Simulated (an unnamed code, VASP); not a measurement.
# Cross-check of SnGeP2 between VASP and the unnamed code

Wanted: the spread between two codes on one cell, functional and k mesh. The cell is invented: As first built, before any earlier steps moved the atoms: it takes the GeP structure with some of its atoms replaced by other elements, volume scaled by an estimate. It may not be a known or stable phase. The cell comes out of the VASP series on this material, whose earlier steps may have relaxed, scaled or displaced it; both programs get it as it stands.

Program: the unnamed code. Level of theory: plane waves, with VASP 6.6.1 beside it; zone-centre phonons at PBE with D3(BJ). Results are calculated unless marked as measured.

## Step 1: Starting point

Symmetry: P4mm, No. 99, tetragonal system. The conventional cell has a = 3.683 Å, b = 3.683 Å, c = 5.786 Å, α = 90.00°, β = 90.00°, γ = 90.00°. Sn has 5 P at 2.56 to 2.67 Å nearest. Nearest to Ge lie 5 P at 2.41 to 2.62 Å. Nearest to P lie 1 Ge at 2.41 Å and 4 Sn at 2.67 Å. Nearest to P lie 1 Sn at 2.56 Å and 4 Ge at 2.62 Å. As first built, before any earlier steps moved the atoms: sites of the GeP structure (space group 107) filled with other elements, volume scaled by an estimate. Farther neighbours are not listed.

## Step 2: unnamed code: zone-centre phonons, PBE with D3(BJ)

The unnamed code runs on its default PAW (the set named soft_2) files.

Second derivatives magnify differences that forces hide, and they need a tight electronic threshold.

File input.yaml:

```yaml
crystal:
  lattice:
    - [3.6831089277, 0.0, 0.0]
    - [0.0, 3.6831089277, 0.0]
    - [0.0, 0.0, 5.7864784487]
  atoms:
    - { symbol: Sn, position: [0.0, 0.0, 0.0069463039] }
    - { symbol: Ge, position: [0.5, 0.5, 0.4907288576] }
    - { symbol: P, position: [0.5, 0.5, 0.9069870136] }
    - { symbol: P, position: [0.0, 0.0, 0.4493398248] }
hamiltonian:
  xc: pbe
  pseudopotentials: { kind: paw }
  dispersion: d3bj
kpoints:
  mp_grid: { grid: [11, 11, 7] }
scf:
  occupations: { method: methfessel_paxton, width: 0.2 }
phonons:
  method: dfpt
  qpoints: [[0, 0, 0]]
```

Started as:

```sh
$ dft run input.yaml --threads 4 --pin off --max-ram 9216MiB --backend cpu --events-out ev --progress --plain --runs-dir out
```

Numbers of over 12 decimals in the logs are rounded to 6 here.

What it wrote:

```text
zone centre: on kpoints.mp_grid the ground state, and the responses unless they are solved on pairs of k-points, stand on 144 of the mesh's 847 k-points, reduced under 4 symmetry operations, with k and −k counted as one. Each operation leaves every solved displacement unchanged or reverses it
Engine: dft, aarch64-unknown-linux-gnu
Pseudopotentials: kind: paw
Pseudopotential: Sn, paw, valence charge 14, recommended cutoff 420 eV (normal), Sn.paw
Pseudopotential: Ge, paw, valence charge 14, recommended cutoff 420 eV (normal), Ge.paw
Pseudopotential: P, paw, valence charge 5, recommended cutoff 420 eV (normal), P.paw
Functional definition: PBE
  parameter kappa = 0.804
  parameter beta = 0.066725
  exchange = pbe_x(kappa = kappa, mu = beta*pi^2/3)
  correlation = pbe_c(beta = beta)
Crystal: 4 atoms, lattice volume = 78.495 Å³
Basis set: ecut = 420 eV, 1555 PW (Γ), exchange–correlation on 50×50×80 points (8 copies of the dense FFT grid, shifted against one another)
Bands: 23, of which v1, the nominal top of the filled ones, is band 19 counted from 1 (18 counted from 0)
Symmetry: 8 space group operations
k-points: 144 of 847 (irreducible under 4 space group operations, time reversal used)
Non-local potential: Sn, projectors of the file, l = 0: 2, l = 1: 2, l = 2: 2, l = 3: 2
Non-local potential: Ge, projectors of the file, l = 0: 2, l = 1: 2, l = 2: 3, l = 3: 1
Non-local potential: P, projectors of the file, l = 0: 2, l = 1: 2, l = 2: 2
PAW form: soft (Blöchl's): semilocal exchange-correlation on the pseudo side does not see the compensation charge
PAW one-centre angular grid: Sn, 590 points (default); XC on 64 Gauss nodes
PAW one-centre angular grid: Ge, 590 points (default); XC on 64 Gauss nodes
PAW one-centre angular grid: P, 110 points (default); XC on 64 Gauss nodes
Initial density: superposition of atomic densities (neutral atoms: chi_scale 0, normalization atom), corrected by the library's trained network
Initial wavefunctions: pseudopotential atomic-orbital guess
Functional: x = pbe(κ = 0.804, μ = 0.219515), c = pbe(β = 0.066725)
SCF iter   1: F=—  HF=-11831.954320 eV  |F-HF|=—  |Δ(HF+E_count)|=         —  Δρ=1.85e-3  dr2=7.08e-3  ethr=1.77e-3  ⟨swp⟩=6.3  Hψ=16255  notcnv=0
preconditioner: auto → Kerker (q_TF=auto, 2.418 Å⁻¹)  [metal: Δε(μ)=0.039 eV  Ē_g=17.486 eV  σ=0.200 eV  W_gap=0.17  n_scr=20 (ndim 8)  ℏωp=25.8 eV  f_vac=0.000  D(μ)=0.73/eV (n_scr^D=2)]
SCF iter   2: F=—  HF=-11831.951535 eV  |F-HF|=—  |Δ(HF+E_count)|=   2.79e-3  S|Δr|=    0.00e0  Δρ=1.20e-3  dr2=2.95e-3  ethr=1.86e-5  ⟨swp⟩=2.3  Hψ=6519  notcnv=0
SCF iter   3: F=—  HF=-11831.951125 eV  |F-HF|=—  |Δ(HF+E_count)|=   4.10e-4  S|Δr|=    0.00e0  Δρ=5.71e-4  dr2=4.16e-4  ethr=7.76e-6  ⟨swp⟩=2.0  Hψ=5345  notcnv=0
SCF iter   4: F=—  HF=-11831.950958 eV  |F-HF|=—  |Δ(HF+E_count)|=   1.67e-4  S|Δr|=    0.00e0  Δρ=3.08e-4  dr2=6.36e-5  ethr=1.09e-6  ⟨swp⟩=2.0  Hψ=5999  notcnv=0
SCF iter   5: F=—  HF=-11831.950941 eV  |F-HF|=—  |Δ(HF+E_count)|=   1.77e-5  S|Δr|=    0.00e0  Δρ=1.12e-4  dr2=9.67e-6  ethr=1.67e-7  ⟨swp⟩=2.0  Hψ=5086  notcnv=0
SCF iter   6: F=—  HF=-11831.950940 eV  |F-HF|=—  |Δ(HF+E_count)|=   2.61e-7  S|Δr|=    0.00e0  Δρ=5.37e-5  dr2=1.63e-6  ethr=2.54e-8  ⟨swp⟩=2.0  Hψ=6076  notcnv=0
SCF iter   7: F=—  HF=-11831.950942 eV  |F-HF|=—  |Δ(HF+E_count)|=   1.73e-6  S|Δr|=    0.00e0  Δρ=1.86e-5  dr2=2.52e-7  ethr=4.29e-9  ⟨swp⟩=2.0  Hψ=5932  notcnv=0
SCF iter   8: F=—  HF=-11831.950942 eV  |F-HF|=—  |Δ(HF+E_count)|=   8.16e-8  S|Δr|=    0.00e0  Δρ=4.41e-6  dr2=1.43e-8  ethr=6.63e-10  ⟨swp⟩=2.0  Hψ=5298  notcnv=0
SCF iter   9: F=—  HF=-11831.950942 eV  |F-HF|=—  |Δ(HF+E_count)|=   5.08e-9  S|Δr|=    0.00e0  Δρ=1.17e-6  dr2=1.73e-9  ethr=3.77e-11  ⟨swp⟩=2.0  Hψ=5391  notcnv=0
SCF iter  10: F=—  HF=-11831.950942 eV  |F-HF|=—  |Δ(HF+E_count)|=  3.93e-10  S|Δr|=    0.00e0  Δρ=2.46e-7  dr2=1.16e-10  ethr=4.55e-12  ⟨swp⟩=2.0  Hψ=6054  notcnv=0
SCF iter  11: F=-11831.950942 eV  HF=-11831.950942 eV  |F-HF|=3.64e-12  |Δ(HF+E_count)|=    0.00e0  S|Δr|=    0.00e0  Δρ=6.69e-8  dr2=6.86e-12  ethr=1.00e-12  ⟨swp⟩=9.5  Hψ=22746  notcnv=0
SCF 1 converged in 11 iterations: F = -11831.950942 eV  dr2 = 6.86e-12
  greatest PAW one-centre occupation: 0.998 electrons in one spin orbital (limit 2), on the Ge atom at site 1 (counted from 0), in its partial waves of l = 2
DFPT response loops at Γ: preconditioner auto → Kerker (q_TF=auto, 2.418 Å⁻¹) (partly filled bands, converged f_vac=0.000); β = 1.00, the filter's whole step (`scf.mixing.beta` (0.50) is not read by the response loops under this deck's `scf.mixing.preconditioner`; to damp them name `kerker` or `kerker_dos`, under which they read `scf.mixing.beta`, and type it under 1.00, their step now; both keys bind the ground state too); Broyden in place of MSR1
SCF converged after 11 iterations
Stability not checked: this state was not tested for a lower state beside it, because cold or Methfessel-Paxton smearing, or corrected tetrahedra, fill the levels in a way that the test cannot read (fill_not_monotonic; see scf.lower_state_search)
Free energy (F): -11831.950942 eV
Harris-Foulkes:  -11831.950942 eV  (|F-HF|=3.64e-12)
Internal energy: -11831.952828 eV  (E = F + TS)
E sigma→0 (E₀):  -11831.951413 eV
Entropy (-TS):   0.001886 eV (0.471 meV/atom)
Fermi energy:    10.229450 eV
--- Per-component energies (eV) ---
  E_band       = -179.484729
  E_kinetic    = 438.845940
  E_local      = -3395.918587  (includes V_loc(G=0)·N_el)
  E_nonlocal   = 452.785978
  E_hartree    = 1644.787185
  E_xc         = -581.276260
  E_vxc        = -282.622446  (∫ρ·V_xc dr)
  E_paw        = -7294.646998  (= ΣΔE_a)
  E_vpaw       = -682.150267  (= ΣTr[D̂ρ^β])
  E_aug_tail   = 0.000293  (compensation charges beyond the density's cutoff)
  E_ewald      = -3094.943134
  E_disp       = -1.587244  (pairwise vdW)
  E_smearing   = 0.001886  (= −TS)
  E_closure    = -0.000000  (closes the sum)
  Σ components = -11831.950942   (vs F -11831.950942, Δ=0.00e0)
--- Band table (eV; the first three rows and the last of 144) ---
  k-point 0: bands = [... 15 lower, 6.8605, 8.8089, 8.8089, 8.8985, 9.2890, 12.9290, 14.1571, 14.9486]
  k-point 1: bands = [... 15 lower, 6.9294, 8.0792, 8.6728, 8.6728, 10.1258, 13.0038, 13.3695, 15.1539]
  k-point 2: bands = [... 15 lower, 7.1286, 7.4869, 8.3328, 8.3328, 10.3854, 12.8407, 13.2245, 14.7257]
  k-point 143: bands = [... 15 lower, 4.8174, 4.9609, 5.3175, 9.1215, 9.8858, 12.8297, 13.2355, 14.3351]
--- Phonons (Γ-DFPT): 8 representative perturbations + reference, on 144 of 847 k-points (Σ response iterations 25) ---
  k mesh reduced under 4 symmetry operations, with k and −k counted as one. Each operation leaves every solved displacement unchanged or reverses it
  ASR residual: 9.926e-5 → 0.000e0 eV/Å²; symmetrization residual: 1.136e-5 eV/Å²
  pairwise dispersion correction: d3bj (s6 = 1.0, s8 = 0.7875, a1 = 0.4289, a2_bohr = 4.4407), with the weights of each atom's references fixed at the reference crystal's, and the forces and stress that the weights' published response gives there kept as a pressure on the atom's counted neighbours (hamiltonian.dispersion)
  ASR residual per site (eV/Å²): 9.93e-5 2.13e-5 1.60e-5 2.09e-5
  Γ frequencies (cm⁻¹): 0.00 0.00 0.00 66.27 66.27 131.20 136.69 136.69 252.18 252.18 287.57 308.92
  non-analytic LO–TO correction: not included (Born effective charges unavailable; polar crystals: no LO–TO splitting at Γ)
--- Phonons (arbitrary-q DFPT): 1 explicit q-point ---
  q = [0, 0, 0] (of the zone-centre solve; hermiticity 2.60e-6, symmetrization 3.16e-13): -0.00 0.00 0.00 66.27 66.27 131.20 136.69 136.69 252.18 252.18 287.57 308.92
  sum rule: each row above includes the acoustic sum rule's correction from the zone centre's row sums; it moved no ω² by more than (0.48 cm⁻¹)²
```

It took 58 s on 4 threads of Arm Neoverse V2, shared host; peak memory 1.2 GiB; 3.6 min of CPU time.

In the SCF lines HF is the Harris–Foulkes energy and dr2 the Hartree energy of the density residual, in eV; the loop may stop once dr2 is under the threshold and the program's other checks hold. Hψ counts applications of the Hamiltonian.

[end of part 1 of 2]

[Lines on the potential files, build, host, timing and source positions are cut from VASP's logs without a mark.]

[Logs are printed without paths, hosts, clocks, repeated set-up lines and the standing remarks that a program may print on its own settings, such as how far it seeks lower states.]

[Hosts, paths, dates, database ids (printed as entryN), source tags and the programs' standing remarks are cut or masked in the printed files.]
